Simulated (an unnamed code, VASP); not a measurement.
# MnS: VASP beside the unnamed code, part 2 of 2

One calculation is typed for both programs; each brings its own data sets and cutoff. How far apart do they land? The start cell is built, not measured: As first built, before any earlier steps moved the atoms (in the runner's words): it takes the MnSe structure with some of its atoms replaced by other elements, volume scaled by an estimate. The cell is taken from a series of VASP runs on this material, whose earlier steps may have relaxed, scaled or displaced it; both programs get it as it stands.

VASP 6.6.1 and the unnamed code.

So far: The structure; the unnamed code: relaxation of cell and atoms, LDA; VASP: relaxation of cell and atoms, LDA.

## Step 3: VASP: relaxation of cell and atoms, LDA (continued)

Level of this step: LDA, spin-polarised from a ferromagnetic start (one magnetic atom a cell); plane waves and PAW (Mn_pv, S) (VASP).

Numbers of over 12 decimals in the logs are rounded to 6 here.

Parts of OUTCAR (step 3):

```text
ion  position               nearest neighbor table
   1  0.500  0.500  0.500-   2 2.38   2 2.38   2 2.38   2 2.38   2 2.38   2 2.38
   2  0.000  0.000  0.000-   1 2.38   1 2.38   1 2.38   1 2.38   1 2.38   1 2.38

  LATTYP: Found a face centered cubic cell.
 ALAT       =     4.7500151176

 Subroutine GETGRP returns: Found 48 space group operations
 (whereof 48 operations were pure point group operations)

The static configuration has the point symmetry O_h .

 Found     20 irreducible k-points:

   k-points           NKPTS =     20   k-points in BZ     NKDIM =     20   number of bands    NBANDS=     16

   dimension x,y,z NGX =    24 NGY =   24 NGZ =   24
   dimension x,y,z NGXF=    48 NGYF=   48 NGZF=   48

   ENCUT  =  400.0 eV  29.40 Ry    5.42 a.u.   5.48  5.48  5.48*2*pi/ulx,y,z

   NELECT =      19.0000    total number of electrons

 k-points in reciprocal lattice and weights: Automatic mesh
   0.00000000  0.00000000  0.00000000       0.003
   0.14285714  0.00000000  0.00000000       0.023
   0.28571429  0.00000000  0.00000000       0.023
   0.42857143  0.00000000  0.00000000       0.023
   0.14285714  0.14285714  0.00000000       0.017
   0.28571429  0.14285714  0.00000000       0.070
   0.42857143  0.14285714  0.00000000       0.070
  -0.42857143  0.14285714  0.00000000       0.070
  -0.28571429  0.14285714  0.00000000       0.070
[...]
-0.42857143  0.42857143  0.14285714       0.070
  -0.28571429  0.42857143  0.14285714       0.070

 average (electrostatic) potential at core
       1 -65.8205       2 -83.5479

 E-fermi :   9.6343

 spin component 1
 k-point     1 :       0.0000    0.0000    0.0000
  band No.  band energies     occupation
    ...
      8       6.7687      1.00000
      9       6.7687      1.00000
     10       7.7038      1.00000
     11       7.7038      1.00000
     12       7.7038      1.00000
     13      14.1358      0.00000
     14      19.3298      0.00000
     15      19.3298      0.00000
     16      19.3298      0.00000

 k-point     2 :       0.1429    0.0000    0.0000
  band No.  band energies     occupation
    ...
      8       6.8121      1.00000
      9       6.8121      1.00000
     10       7.6729      1.00000
     11       8.9297      1.00000
     12       8.9297      1.00000
     13      15.1220      0.00000
     14      17.8979      0.00000
     15      19.1216      0.00000
     16      19.1216      0.00000

 k-point     3 :       0.2857    0.0000    0.0000
  band No.  band energies     occupation
    ...
      6       4.6949      1.00000
      7       4.6949      1.00000
      8       7.2377      1.00000
      9       7.2377      1.00000
     10       7.8565      1.00000
     11      10.4440      0.00000
     12      10.4440      0.00000
     13      14.3914      0.00000
     14      17.4484      0.00000
     15      17.4484      0.00000
    ...

 k-point     4 :       0.4286    0.0000    0.0000
  band No.  band energies     occupation
    ...
      6       4.1533      1.00000
      7       4.1533      1.00000
      8       7.6259      1.00000
      9       7.6259      1.00000
     10       8.1539      1.00000
     11      11.5479      0.00000
     12      11.5479      0.00000
     13      13.0630      0.00000
     14      15.8378      0.00000
     15      15.8378      0.00000
    ...

 k-point     5 :       0.1429    0.1429    0.0000
  band No.  band energies     occupation
    ...
      8       6.3901      1.00000
      9       6.8586      1.00000
     10       8.2450      1.00000
     11       8.2450      1.00000
     12       8.9233      1.00000
     13      15.8421      0.00000
     14      17.7263      0.00000
     15      18.8403      0.00000
     16      19.1962      0.00000

 k-point     6 :       0.2857    0.1429    0.0000
  band No.  band energies     occupation
    ...
      7       5.2386      1.00000
      8       6.7053      1.00000
      9       7.2453      1.00000
     10       8.0935      1.00000
     11       8.9876      1.00000
     12      10.1637      0.00000
     13      16.0267      0.00000
     14      16.3684      0.00000
     15      17.7975      0.00000
     16      18.8544      0.00000

  Total       -0.0191523     -0.0191523     -0.0191523      0.0000000     -0.0000000      0.0000000
  in kB       -1.1452681     -1.1452681     -1.1452681      0.0000000     -0.0000000      0.0000000
  external PRESSURE =      -1.1452681 kB  Pullay stress =       0.0000000 kB

  energy-cutoff  :      400.00
  volume of cell :       26.79
      direct lattice vectors                 reciprocal lattice vectors
     0.000000000  2.375007559  2.375007559    -0.210525646  0.210525646  0.210525646
     2.375007559  0.000000000  2.375007559     0.210525646 -0.210525646  0.210525646
     2.375007559  2.375007559  0.000000000     0.210525646  0.210525646 -0.210525646

 POSITION                                       TOTAL-FORCE (eV/Angst)
 -----------------------------------------------------------------------------------
      2.37501      2.37501      2.37501         0.000000      0.000000     -0.000000
      0.00000      0.00000      0.00000        -0.000000     -0.000000      0.000000
 -----------------------------------------------------------------------------------
    total drift:                                0.000000     -0.000000      0.000000

  FREE ENERGIE OF THE ION-ELECTRON SYSTEM (eV)
  ---------------------------------------------------
  free  energy   TOTEN  =       -15.3791872263 eV

  energy  without entropy=      -15.3767322820  energy(sigma->0) =      -15.37795975

 reached required accuracy - stopping structural energy minimisation

 total charge
# of ion       s       p       d       tot
------------------------------------------
    1        0.280   6.257   5.181  11.718
    2        1.321   2.417   0.000   3.739
--------------------------------------------------
tot          1.601   8.675   5.181  15.457

 magnetization (x)
# of ion       s       p       d       tot
------------------------------------------
    1        0.048   0.033   2.974   3.055
    2        0.017   0.030   0.000   0.047
--------------------------------------------------
tot          0.066   0.063   2.974   3.102

[... 6 further parts left out ...]
```

CONTCAR:

```
MnS
   1.00000000000000
     0.0000000000000000    2.3750075588000001    2.3750075588000001
     2.3750075588000001    0.0000000000000000    2.3750075588000001
     2.3750075588000001    2.3750075588000001    0.0000000000000000
  Mn              S
     1     1
Direct
     0.5000000000000000    0.5000000000000000    0.5000000000000000
     0.0000000000000000    0.0000000000000000    0.0000000000000000
```

Experiment finds antiferromagnetic order in this phase (below 150 K, arxiv:1108.4537), so this ferromagnetic run describes another state.

## Step 4: Side by side

Known differences besides the potentials themselves: the two LDA forms differ slightly; both relaxations stop at a tolerance, which leaves soft axes loose, and VASP keeps its plane-wave basis; the data sets hold 21 valence electrons in the unnamed code (default PAW (the set named soft_2) files) and 19 in VASP; the cutoff is 420 eV in the unnamed code and 400 eV in VASP; VASP's log shows a relativistic correction to its local exchange, the unnamed code's none; the unnamed code adds a Pulay correction to the stress that steers its cell, VASP none; site moments are counted in spheres of each program's own size. Total energies have different zeros and are not compared.

Compared:

| quantity | unnamed code | VASP | difference |
| --- | --- | --- | --- |
| volume (Å³) | 27.23 | 26.79 | +1.64 % |
| edge a after relaxation, in the typed setting (Å) | 3.377 | 3.359 | +0.54 % |
| total moment (μB) | 3.41 | 3.28 | +0.13 |
| moment on Mn1 (μB) | 3.06 | 3.06 | 0.00 |
| moment on S2 (μB) | 0.07 | 0.05 | +0.02 |

The walks stopped with 0.01 GPa left in the unnamed code and -0.11 GPa in VASP; each walk ends within a tolerance, so the volume difference is uncertain by about these residues over the bulk modulus, most in soft cells.

A further unnamed-code single point at VASP's end cell gives 2.48 GPa where VASP has -0.11 GPa.

## Step 5: Results

```
difference in volume (relaxation of cell and atoms, LDA) : 1.6 %
```

**Reading.** The difference in volume is 1.6 % (relaxation of cell and atoms, LDA), beyond the 1.2 % picked in this series as the mark of a large difference, as far as the stopping tolerances let one tell. A pressure difference of 2.59 GPa at VASP's end cell goes with 1.6 % of volume. How closely two codes agree says nothing of how well the functional describes the real material.

[Lines on the potential files, build, host, timing and source positions are cut from VASP's logs without a mark.]

[Logs are printed without paths, hosts, clocks, repeated set-up lines and the standing remarks that a program may print on its own settings, such as how far it seeks lower states.]

[Hosts, paths, dates, database ids (printed as entryN), source tags and the programs' standing remarks are cut or masked in the printed files.]
